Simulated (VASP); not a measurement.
CsMg3:

```
Cs Mg
1.0
     3.75260    0.00000    0.00000
     0.00000    4.90076    0.00000
     0.00000    0.00000    8.43452
Cs Mg
1 3
Direct
  0.50000 0.00000 0.13759
  0.50000 0.50000 0.74904
  0.00000 0.50000 0.44918
  0.00000 0.00000 0.66419
```

The cell comes from a database or a generator and needn't be the stable form of this composition.

- Program: VASP 6.6.1
- Task: relaxation of cell and atoms
- Functional: AM05
- Potentials or basis: VASP PAW PBE potentials, release 64 (Cs_sv, Mg)
- Cutoff: 600 eV
- k mesh: 5 × 5 × 3
- Occupations: fermi-dirac, width 0.05 eV
- Spin: no spin polarisation

At the start: pressure -0.5 GPa; volume 38.78 Å³/atom.

Question: Where does the relaxation end?

Answer: Over 18 steps the energy falls by 14.0 meV/atom and the volume is 36.45 Å³/atom (-6.0 %); space group Pmm2 (No. 25, to 0.05 Å).

Step by step:
```
step  energy change (eV)  largest force (eV/Å)  pressure (GPa)  volume (Å³)
   1              0.0000                0.0765           -0.51       155.12
   2             -0.0277                0.0467           -0.33       152.36
   3             -0.0476                0.0763           -0.01       148.23
   4             -0.0480                0.0895            0.05       147.54
   5             -0.0480                0.0865            0.04       147.69
   6             -0.0490                0.0696           -0.01       147.89
   7             -0.0502                0.0211           -0.15       148.46
   8             -0.0510                0.0231           -0.13       148.05
   9             -0.0526                0.0349           -0.06       146.82
  10             -0.0528                0.0591            0.10       144.36
  11             -0.0532                0.0489            0.03       145.48
  12             -0.0539                0.0408            0.03       145.42
  13             -0.0554                0.0333            0.04       145.24
  14             -0.0520                0.0807            0.08       144.80
  15             -0.0555                0.0383            0.04       145.18
  16             -0.0559                0.0300           -0.02       145.73
  17             -0.0559                0.0269           -0.05       145.94
  18             -0.0562                0.0167           -0.03       145.82
```

Final structure:
```
CELL_PARAMETERS angstrom
3.57648 0.00000 0.00000
0.00000 5.09194 0.00000
0.00000 0.00000 8.00714
ATOMIC_POSITIONS crystal
Cs 0.50000 0.00000 0.13646
Mg 0.50000 0.50000 0.75584
Mg 0.00000 0.50000 0.44678
Mg 0.00000 0.00000 0.66091
```

Caveat: the PAW data sets were made with another functional, which shifts forces and pressure a little.

Run time: the AM05 cell relaxation behind this (4 atoms in its input) took 4.2 min of wall time on one MPI rank of Intel Xeon 6975P-C (Granite Rapids). The command was `mpirun -np 1 vasp_std > vasp.out`. The host was shared with other jobs.
